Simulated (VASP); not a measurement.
# SnBr2 (P-3m1): band edges, masses and strain, part 6 of 11

The runs below take SnBr2 at its given cell and follow the band edges through several levels. The start is a computed cell from the Materials Project.

VASP 6.6.1, plane waves and PAW; the level of theory is named at each step.

So far, least gap on mesh and path (eV): step 3 (bands on a dense mesh, PBEsol) 1.75; step 5 (bands with spin-orbit coupling, PBEsol, spin-orbit coupling) 1.70; step 8 (bands on the mesh of the strain series, PBEsol) 1.75.

### Step 9. Strained cell, atoms relaxed, strain hydrostatic -0.5 %

Level of this step: PBEsol; plane waves and PAW (Sn_d, Br) (VASP).

Strain can move atoms inside the cell where symmetry leaves them free, so a relaxation comes before the gap is read.

INCAR

```
SYSTEM = SnBr2
PREC = Accurate
ENCUT = 400
EDIFF = 1E-06
NELM = 100
ISMEAR = 0
SIGMA = 0.02
LREAL = .FALSE.
ALGO = Normal
GGA = PS
NBANDS = 20
LORBIT = 11
LWAVE = .FALSE.
LCHARG = .FALSE.
KPAR = 4
IBRION = 2
NSW = 30
ISIF = 2
EDIFFG = -0.003
```

POSCAR

```
SnBr2
1.0
    4.3081607550      0.0000000000      0.0000000000
   -2.1540803775      3.7309766566      0.0000000000
    0.0000000000      0.0000000000      6.5271054750
Sn Br
1 2
Direct
    0.0000000000      0.0000000000      0.5000000000
    0.6666666670      0.3333333330      0.2505099440
    0.3333333330      0.6666666670      0.7494900560
```

KPOINTS

```
Automatic mesh
0
Gamma
8 8 4
0 0 0
```

Potentials, in the order of the species: Sn_d and Br (PBE family, release 64).

Run with:

```
$ mpirun -np 4 vasp_std
```

Log:

```text
[... set-up lines as in an earlier step ...]
 entering main loop
       N       E                     dE             d eps       ncg     rms          rms(c)
DAV:   1     0.213837159763E+03    0.21384E+03   -0.11556E+04  1412   0.125E+03
DAV:   2     0.145120005801E+02   -0.19933E+03   -0.19118E+03  1620   0.317E+02
DAV:   3    -0.958796122557E+01   -0.24100E+02   -0.23663E+02  1672   0.112E+02
DAV:   4    -0.103832707249E+02   -0.79531E+00   -0.79370E+00  1612   0.239E+01
DAV:   5    -0.104018289554E+02   -0.18558E-01   -0.18556E-01  1768   0.367E+00    0.484E+00
DAV:   6    -0.101530036602E+02    0.24883E+00   -0.61687E-01  1892   0.492E+00    0.273E+00
DAV:   7    -0.101446061381E+02    0.83975E-02   -0.17241E-01  1792   0.204E+00    0.100E+00
DAV:   8    -0.101458481337E+02   -0.12420E-02   -0.20589E-02  1680   0.119E+00    0.137E-01
DAV:   9    -0.101459511229E+02   -0.10299E-03   -0.18854E-03  1588   0.314E-01    0.794E-02
DAV:  10    -0.101460837425E+02   -0.13262E-03   -0.24526E-04  1552   0.864E-02    0.356E-02
DAV:  11    -0.101461188604E+02   -0.35118E-04   -0.65490E-05  1624   0.547E-02    0.613E-03
DAV:  12    -0.101461204512E+02   -0.15908E-05   -0.81062E-06  1668   0.181E-02    0.337E-03
DAV:  13    -0.101461207975E+02   -0.34634E-06   -0.59533E-07  1172   0.454E-03
   1 F= -.10146121E+02 E0= -.10146121E+02  d E =-.101461E+02
 curvature:   0.00 expect dE= 0.000E+00 dE for cont linesearch  0.000E+00
 trial: gam= 0.00000 g(F)=  0.624E-03 g(S)=  0.000E+00 ort = 0.000E+00 (trialstep = 0.100E+01)
 search vector abs. value=  0.624E-03
 bond charge predicted
       N       E                     dE             d eps       ncg     rms          rms(c)
DAV:   1    -0.101465534021E+02   -0.43295E-03   -0.40772E-02  1408   0.839E-01    0.943E-02
DAV:   2    -0.101466902614E+02   -0.13686E-03   -0.15229E-03  1528   0.215E-01    0.255E-02
DAV:   3    -0.101466873472E+02    0.29142E-05   -0.18104E-05  1624   0.289E-02    0.204E-02
DAV:   4    -0.101466856683E+02    0.16789E-05   -0.53869E-06  1572   0.118E-02    0.864E-03
DAV:   5    -0.101466856493E+02    0.19014E-07   -0.82255E-07   828   0.514E-03
   2 F= -.10146686E+02 E0= -.10146686E+02  d E =-.564852E-03
[...]
3 F= -.10147668E+02 E0= -.10147668E+02  d E =-.154757E-02
 curvature:  -2.43 expect dE=-0.938E-04 dE for cont linesearch -0.938E-04
 ZBRENT: extrapolating
 opt :   5.3151  next Energy=   -10.147770 (dE=-0.165E-02)
 bond charge predicted
       N       E                     dE             d eps       ncg     rms          rms(c)
DAV:   1    -0.101475375464E+02    0.13050E-03   -0.70154E-02  1408   0.110E+00    0.125E-01
DAV:   2    -0.101477713632E+02   -0.23382E-03   -0.26165E-03  1512   0.280E-01    0.320E-02
DAV:   3    -0.101477668895E+02    0.44737E-05   -0.30982E-05  1628   0.378E-02    0.258E-02
DAV:   4    -0.101477643676E+02    0.25219E-05   -0.85839E-06  1572   0.149E-02    0.109E-02
DAV:   5    -0.101477643843E+02   -0.16714E-07   -0.14192E-06  1212   0.661E-03
   4 F= -.10147764E+02 E0= -.10147764E+02  d E =-.164359E-02
 curvature:  -2.64 expect dE=-0.181E-08 dE for cont linesearch -0.181E-08
 trial: gam= 0.00000 g(F)=  0.685E-09 g(S)=  0.000E+00 ort =-0.654E-06 (trialstep = 0.186E+01)
 search vector abs. value=  0.785E-09
 reached required accuracy - stopping structural energy minimisation
```

Run time: 13 s. Hardware: 4 MPI ranks of Intel Xeon 6975P-C (Granite Rapids), shared host; peak memory 0.85 GiB; 51 s of CPU time.

OUTCAR, selected parts (step 9):

```text
   ENCUT  =  400.0 eV  29.40 Ry    5.42 a.u.   7.03  7.03 10.64*2*pi/ulx,y,z

   NELECT =      28.0000    total number of electrons

 E-fermi :   1.4680

 k-point     1 :       0.0000    0.0000    0.0000
  band No.  band energies     occupation
    ...
     10      -0.4818      2.00000
     11      -0.4394      2.00000
     12      -0.4394      2.00000
     13      -0.0373      2.00000
     14       0.2033      2.00000
     15       3.3977      0.00000
     16       4.8868      0.00000
     17       4.8868      0.00000
     18       8.0850      0.00000
     19       9.5405      0.00000
    ...

  Total       -0.1543388     -0.1543388     -0.0634026     -0.0000000      0.0000000      0.0000000
  in kB       -2.3569510     -2.3569510     -0.9682384     -0.0000000      0.0000000      0.0000000
  external PRESSURE =      -1.8940468 kB  Pullay stress =       0.0000000 kB

 POSITION                                       TOTAL-FORCE (eV/Angst)
 -----------------------------------------------------------------------------------
      0.00000      0.00000      3.26355         0.000000      0.000000      0.000000
      2.15408      1.24366      1.61449         0.000000      0.000000      0.000084
     -0.00000      2.48732      4.91261        -0.000000     -0.000000     -0.000084
 -----------------------------------------------------------------------------------
    total drift:                               -0.000000      0.000000      0.000000

  FREE ENERGIE OF THE ION-ELECTRON SYSTEM (eV)
  ---------------------------------------------------
  free  energy   TOTEN  =       -10.1477643843 eV

  energy  without entropy=      -10.1477643843  energy(sigma->0) =      -10.14776438

[... 5 parts as in an earlier step ...]

[... 12 further parts left out ...]
```

Relaxation path:

| step | energy less that of the first step (eV) | largest force (eV/Å) |
| --- | --- | --- |
| 1 | 0.0000 | 0.0804 |
| 2 | -0.0006 | 0.0656 |
| 3 | -0.0015 | 0.0200 |
| 4 | -0.0016 | 0.0001 |

The atoms that moved most (Å):

```
atom     dx     dy      dz  length
 Br3  0.000  0.000   0.021   0.021
 Br2  0.000  0.000  -0.021   0.021
```

Final coordinates:

```cif
data_structure
_symmetry_space_group_name_H-M 'P 1'
_symmetry_Int_Tables_number 1
_cell_length_a 4.3082
_cell_length_b 4.3082
_cell_length_c 6.5271
_cell_angle_alpha 90.000
_cell_angle_beta 90.000
_cell_angle_gamma 120.000
_cell_volume 104.91
loop_
_atom_site_label
_atom_site_type_symbol
_atom_site_fract_x
_atom_site_fract_y
_atom_site_fract_z
_atom_site_occupancy
Sn1 Sn 0.00000 0.00000 0.50000 1
Br2 Br 0.66667 0.33333 0.24735 1
Br3 Br 0.33333 0.66667 0.75265 1
```

Numbers from this step:

| Property | Result |
| --- | --- |
| SCF cycles | 28 |
| bands | 20 |
| Fermi energy | 1.468 eV |
| pressure | -0.1894 GPa |
| valence top at k | 0.375, 0.25, 0.5 |
| gap on the k-mesh | 1.836 eV |
| least direct gap on the k-mesh | 2.015 eV |

The relaxation ends 0.5 meV an atom lower, with a largest force of 8.4e-5 eV/Å.

### Step 10. Bands of the strained cell, strain hydrostatic -0.5 %

The gap is read at the strained, relaxed geometry.

INCAR: that of step 9 with these lines changed.

```diff
@@ -10,3 +10,3 @@
 GGA = PS
-NBANDS = 20
+NBANDS = 27
 LORBIT = 11
@@ -15,5 +15,2 @@
 KPAR = 4
-IBRION = 2
-NSW = 30
 ISIF = 2
-EDIFFG = -0.003
```

POSCAR

```
SnBr2
1.0
    4.3081607550      0.0000000000      0.0000000000
   -2.1540803775      3.7309766566      0.0000000000
    0.0000000000      0.0000000000      6.5271054750
Sn Br
1 2
Direct
    0.0000000000      0.0000000000      0.5000000000
    0.6666666670      0.3333333330      0.2473518238
    0.3333333330      0.6666666670      0.7526481762
```

KPOINTS is that of step 9.

KPOINTS_OPT

```
Line mode
16
Line-mode
Reciprocal
  0.00000000   0.00000000   0.00000000 GAMMA
  0.50000000   0.00000000   0.00000000 M

  0.50000000   0.00000000   0.00000000 M
  0.33333333   0.33333333   0.00000000 K

  0.33333333   0.33333333   0.00000000 K
  0.00000000   0.00000000   0.00000000 GAMMA

  0.00000000   0.00000000   0.00000000 GAMMA
  0.00000000   0.00000000   0.50000000 A

  0.00000000   0.00000000   0.50000000 A
  0.50000000   0.00000000   0.50000000 L

  0.50000000   0.00000000   0.50000000 L
  0.33333333   0.33333333   0.50000000 H

  0.33333333   0.33333333   0.50000000 H
  0.00000000   0.00000000   0.50000000 A

  0.50000000   0.00000000   0.50000000 L
  0.50000000   0.00000000   0.00000000 M

  0.33333333   0.33333333   0.00000000 K
  0.33333333   0.33333333   0.50000000 H
```

Run with:

```
$ mpirun -np 4 vasp_std
```

Log:

```text
[... set-up lines as in an earlier step ...]
 entering main loop
       N       E                     dE             d eps       ncg     rms          rms(c)
DAV:   1     0.222560876114E+03    0.22256E+03   -0.10911E+04  1953   0.929E+02
DAV:   2     0.198456262975E+02   -0.20272E+03   -0.18776E+03  2041   0.280E+02
DAV:   3    -0.942847303887E+01   -0.29274E+02   -0.28807E+02  2298   0.984E+01
DAV:   4    -0.103932866916E+02   -0.96481E+00   -0.96352E+00  2328   0.203E+01
DAV:   5    -0.104125989841E+02   -0.19312E-01   -0.19310E-01  2455   0.297E+00    0.476E+00
DAV:   6    -0.101545247007E+02    0.25807E+00   -0.53478E-01  2688   0.367E+00    0.271E+00
DAV:   7    -0.101462844316E+02    0.82403E-02   -0.15824E-01  2127   0.151E+00    0.100E+00
DAV:   8    -0.101476069107E+02   -0.13225E-02   -0.19339E-02  2314   0.908E-01    0.134E-01
DAV:   9    -0.101476127741E+02   -0.58634E-05   -0.23307E-03  2372   0.282E-01    0.781E-02
DAV:  10    -0.101477263472E+02   -0.11357E-03   -0.26073E-04  2144   0.792E-02    0.393E-02
DAV:  11    -0.101477639776E+02   -0.37630E-04   -0.77894E-05  2248   0.482E-02    0.106E-02
DAV:  12    -0.101477636896E+02    0.28802E-06   -0.82306E-06  2341   0.159E-02
   1 F= -.10147764E+02 E0= -.10147764E+02  d E =-.140562E-20
 Start KPOINTS_OPT (optional k-point list driver)
k-point batch [1-35\144]
       N       E                     dE             ncg
DAV:   1    -0.113007667351E+04   -0.20644E+05     1949
DAV:   2    -0.817673662583E+04   -0.70467E+04     2006
DAV:   3    -0.918940333112E+04   -0.10127E+04     2242
DAV:   4    -0.922367523648E+04   -0.34272E+02     2353
DAV:   5    -0.922439324549E+04   -0.71801E+00     2589
DAV:   6    -0.922441211301E+04   -0.18868E-01     2326
DAV:   7    -0.922441343248E+04   -0.13195E-02     2947
DAV:   8    -0.922441343731E+04   -0.48385E-05     1947
DAV:   9    -0.922441343750E+04   -0.18498E-06     1718
[...]
k-point batch [141-144\144]
       N       E                     dE             ncg
DAV:   1     0.215076899500E+05   -0.33194E+04      222
DAV:   2     0.207069631255E+05   -0.80073E+03      240
DAV:   3     0.205911297277E+05   -0.11583E+03      250
DAV:   4     0.205873766192E+05   -0.37531E+01      256
DAV:   5     0.205873006062E+05   -0.76013E-01      280
DAV:   6     0.205872981590E+05   -0.24471E-02      264
DAV:   7     0.205872979817E+05   -0.17733E-03      344
DAV:   8     0.205872979812E+05   -0.53061E-06      232
```

Run time: 23 s. Hardware: 4 MPI ranks; peak memory 0.95 GiB; 89 s of CPU time.

OUTCAR, selected parts (step 10):

```text
   NELECT =      28.0000    total number of electrons

 E-fermi :   1.4433

 k-point     1 :       0.0000    0.0000    0.0000
  band No.  band energies     occupation
    ...
     10      -0.4818      2.00000
     11      -0.4395      2.00000
     12      -0.4395      2.00000
     13      -0.0375      2.00000
     14       0.2030      2.00000
     15       3.3972      0.00000
     16       4.8865      0.00000
     17       4.8865      0.00000
     18       8.0841      0.00000
     19       9.5397      0.00000
    ...

  Total       -0.1519713     -0.1519713     -0.0597600     -0.0000000      0.0000000      0.0000000
  in kB       -2.3207969     -2.3207969     -0.9126111     -0.0000000      0.0000000      0.0000000
  external PRESSURE =      -1.8514016 kB  Pullay stress =       0.0000000 kB

 POSITION                                       TOTAL-FORCE (eV/Angst)
 -----------------------------------------------------------------------------------
      0.00000      0.00000      3.26355         0.000000      0.000000      0.000000
      2.15408      1.24366      1.61449        -0.000000      0.000000      0.000997
     -0.00000      2.48732      4.91261         0.000000     -0.000000     -0.000997
 -----------------------------------------------------------------------------------
    total drift:                               -0.000000     -0.000000      0.000000

  FREE ENERGIE OF THE ION-ELECTRON SYSTEM (eV)
  ---------------------------------------------------
  free  energy   TOTEN  =       -10.1477636896 eV

  energy  without entropy=      -10.1477636896  energy(sigma->0) =      -10.14776369

[... 8 parts as in an earlier step ...]

[... 9 further parts left out ...]
```

This step gave:

```
SCF cycles                        : 12
bands                             : 27
Fermi energy                      : 1.443 eV
pressure                          : -0.1851 GPa
least gap on mesh and path        : 1.761 eV
least direct gap on mesh and path : 2.015 eV
valence top at k                  : 0.3333, 0.3333, 0.5
```

The electronic bands at the labelled points (eV, zero at the valence-band top; v1 is the highest filled band, c1 the lowest empty one):

```
          point     v4     v3     v2     v1    c1    c2    c3    c4
              Γ  -1.83  -1.83  -1.43  -1.19  2.01  3.49  3.49  6.69
0.53 of the way  -2.55  -1.64  -1.57  -0.27  2.60  3.68  3.86  6.23
              M  -2.86  -1.96  -1.68  -0.49  2.69  4.00  4.66  5.51
0.47 of the way  -2.85  -2.01  -1.99  -0.40  3.26  4.07  4.59  5.87
              K  -2.98  -2.16  -2.16  -0.38  4.11  4.11  4.45  6.70
0.53 of the way  -2.10  -2.05  -1.52  -0.22  3.06  3.20  3.99  6.55
              Γ  -1.83  -1.83  -1.43  -1.19  2.01  3.49  3.49  6.69
0.47 of the way  -1.93  -1.77  -1.77  -0.63  1.90  3.44  3.44  6.96
              A  -1.96  -1.73  -1.73  -0.25  1.76  3.37  3.37  7.40
0.53 of the way  -2.26  -2.02  -1.80  -0.40  2.81  3.93  3.94  6.44
              L  -2.42  -1.90  -1.84  -0.67  2.93  4.13  4.27  6.15
0.47 of the way  -2.79  -1.75  -1.65  -0.33  3.21  3.88  4.19  6.63
              H  -3.24  -1.60  -1.60   0.00  3.50  3.50  4.30  7.70
0.53 of the way  -2.31  -1.90  -1.82  -0.27  2.96  3.63  4.05  6.60
              A  -1.96  -1.73  -1.73  -0.25  1.76  3.37  3.37  7.40
      jump to L  -2.42  -1.90  -1.84  -0.67  2.93  4.13  4.27  6.15
0.53 of the way  -2.73  -1.80  -1.77  -0.64  2.82  4.12  4.40  5.79
              M  -2.86  -1.96  -1.68  -0.49  2.69  4.00  4.66  5.51
      jump to K  -2.98  -2.16  -2.16  -0.38  4.11  4.11  4.45  6.70
0.47 of the way  -3.10  -1.90  -1.90  -0.21  3.83  3.83  4.38  6.99
              H  -3.24  -1.60  -1.60   0.00  3.50  3.50  4.30  7.70
```

Of the projections kept (Sn, Br), the largest for each band there; the rest of the weight can lie on other orbitals:

```
point       v4       v3       v2       v1       c1       c2       c3       c4
    Γ  Br 0.97  Br 0.97  Br 0.95  Br 0.67  Sn 0.77  Sn 0.81  Sn 0.81  Br 0.55
    M  Br 0.84  Br 0.96  Br 0.97  Br 0.67  Sn 0.66  Sn 0.69  Sn 0.53  Br 0.62
    K  Br 0.81  Br 0.97  Br 0.97  Br 0.67  Sn 0.52  Sn 0.52  Sn 0.61  Br 0.78
    Γ  Br 0.97  Br 0.97  Br 0.95  Br 0.67  Sn 0.77  Sn 0.81  Sn 0.81  Br 0.55
    A  Br 0.91  Br 0.97  Br 0.97  Br 0.72  Sn 0.81  Sn 0.82  Sn 0.82  Br 0.62
    L  Br 0.85  Br 0.97  Br 0.95  Br 0.67  Sn 0.53  Sn 0.64  Sn 0.65  Br 0.58
```

For the least gap on mesh and path, step 8 gave 1.75 eV; this run, with strain hydrostatic -0.5 %, gives 1.76 eV.

### Step 11. Strained cell, atoms relaxed, strain hydrostatic 0.5 %

INCAR: that of step 10 with these lines changed.

```diff
@@ -10,3 +10,3 @@
 GGA = PS
-NBANDS = 27
+NBANDS = 20
 LORBIT = 11
@@ -15,2 +15,5 @@
 KPAR = 4
+IBRION = 2
+NSW = 30
 ISIF = 2
+EDIFFG = -0.003
```

POSCAR

```
SnBr2
1.0
    4.3514588530      0.0000000000      0.0000000000
   -2.1757294265      3.7684739094      0.0000000000
    0.0000000000      0.0000000000      6.5927045250
Sn Br
1 2
Direct
    0.0000000000      0.0000000000      0.5000000000
    0.6666666670      0.3333333330      0.2505099440
    0.3333333330      0.6666666670      0.7494900560
```

KPOINTS is that of step 10.

Run with:

```
$ mpirun -np 4 vasp_std
```

Log:

```text
[... set-up lines as in an earlier step ...]
 entering main loop
       N       E                     dE             d eps       ncg     rms          rms(c)
DAV:   1     0.217791603019E+03    0.21779E+03   -0.11472E+04  1416   0.125E+03
DAV:   2     0.162001499305E+02   -0.20159E+03   -0.19396E+03  1616   0.319E+02
DAV:   3    -0.955338259724E+01   -0.25754E+02   -0.25191E+02  1732   0.115E+02
DAV:   4    -0.104083644028E+02   -0.85498E+00   -0.85347E+00  1632   0.237E+01
[...]
DAV:  11    -0.101410022574E+02   -0.43076E-04   -0.82219E-05  1580   0.592E-02    0.593E-03
DAV:  12    -0.101410034839E+02   -0.12265E-05   -0.98111E-06  1656   0.200E-02    0.354E-03
DAV:  13    -0.101410038566E+02   -0.37269E-06   -0.68141E-07  1228   0.495E-03
   1 F= -.10141004E+02 E0= -.10141004E+02  d E =-.101410E+02
[...]
2 F= -.10141527E+02 E0= -.10141527E+02  d E =-.523026E-03
[...]
3 F= -.10142483E+02 E0= -.10142483E+02  d E =-.147909E-02
[...]
4 F= -.10141639E+02 E0= -.10141639E+02  d E =-.635379E-03
[...]
5 F= -.10142618E+02 E0= -.10142618E+02  d E =-.161388E-02
[...]
reached required accuracy - stopping structural energy minimisation
```

The job ended after 17 s (4 MPI ranks; peak memory 0.87 GiB; 64 s of CPU time).

OUTCAR, selected parts (step 11):

```text
  Total       -0.3836625     -0.3836625     -0.1123838      0.0000000     -0.0000000      0.0000000
  in kB       -5.6858575     -5.6858575     -1.6655219      0.0000000     -0.0000000      0.0000000
  external PRESSURE =      -4.3457456 kB  Pullay stress =       0.0000000 kB

 POSITION                                       TOTAL-FORCE (eV/Angst)
 -----------------------------------------------------------------------------------
      0.00000      0.00000      3.29635        -0.000000      0.000000      0.000000
      2.17573      1.25616      1.67258        -0.000000      0.000000     -0.001083
     -0.00000      2.51232      4.92012         0.000000      0.000000      0.001083
 -----------------------------------------------------------------------------------
    total drift:                                0.000000      0.000000      0.000000

  FREE ENERGIE OF THE ION-ELECTRON SYSTEM (eV)
  ---------------------------------------------------
  free  energy   TOTEN  =       -10.1426177349 eV

  energy  without entropy=      -10.1426177349  energy(sigma->0) =      -10.14261773

[... 2 parts as in an earlier step ...]

[... 2 further parts left out ...]
[key lines of the parts left out:]
E-fermi :   1.2197
```

Relaxation path:

```
step  energy less that of the first step (eV)  largest force (eV/Å)
   1                                   0.0000                0.0771
   2                                  -0.0005                0.0636
   3                                  -0.0015                0.0229
   4                                  -0.0006                0.0600
   5                                  -0.0016                0.0011
```

The atoms that moved most (Å):

| atom | dx | dy | dz | length |
| --- | --- | --- | --- | --- |
| Br2 | 0.000 | 0.000 | 0.021 | 0.021 |
| Br3 | 0.000 | 0.000 | -0.021 | 0.021 |

Final coordinates:

```cif
data_structure
_symmetry_space_group_name_H-M 'P 1'
_symmetry_Int_Tables_number 1
_cell_length_a 4.3515
_cell_length_b 4.3515
_cell_length_c 6.5927
_cell_angle_alpha 90.000
_cell_angle_beta 90.000
_cell_angle_gamma 120.000
_cell_volume 108.11
loop_
_atom_site_label
_atom_site_type_symbol
_atom_site_fract_x
_atom_site_fract_y
_atom_site_fract_z
_atom_site_occupancy
Sn1 Sn 0.00000 0.00000 0.50000 1
Br2 Br 0.66667 0.33333 0.25370 1
Br3 Br 0.33333 0.66667 0.74630 1
```

The relaxation ends 0.5 meV an atom lower, with a largest force of 0.0011 eV/Å.

(Continued in part 7 of 11.)

[Lines on the potential files, build, host, timing and source positions are cut from VASP's logs without a mark.]

[Logs are printed without paths, hosts, clocks, repeated set-up lines and the standing remarks that a program may print on its own settings, such as how far it seeks lower states.]

[Hosts, paths, dates, database ids (printed as entryN), source tags and the programs' standing remarks are cut or masked in the printed files.]

[In band tables of VASP the shares of atoms and orbitals are scaled to a sum of 1 inside the atoms' spheres.]

[Gaps and slopes under strain along one axis are those of the sampled path and mesh points; where strain splits equal valleys, another of them can be the edge.]
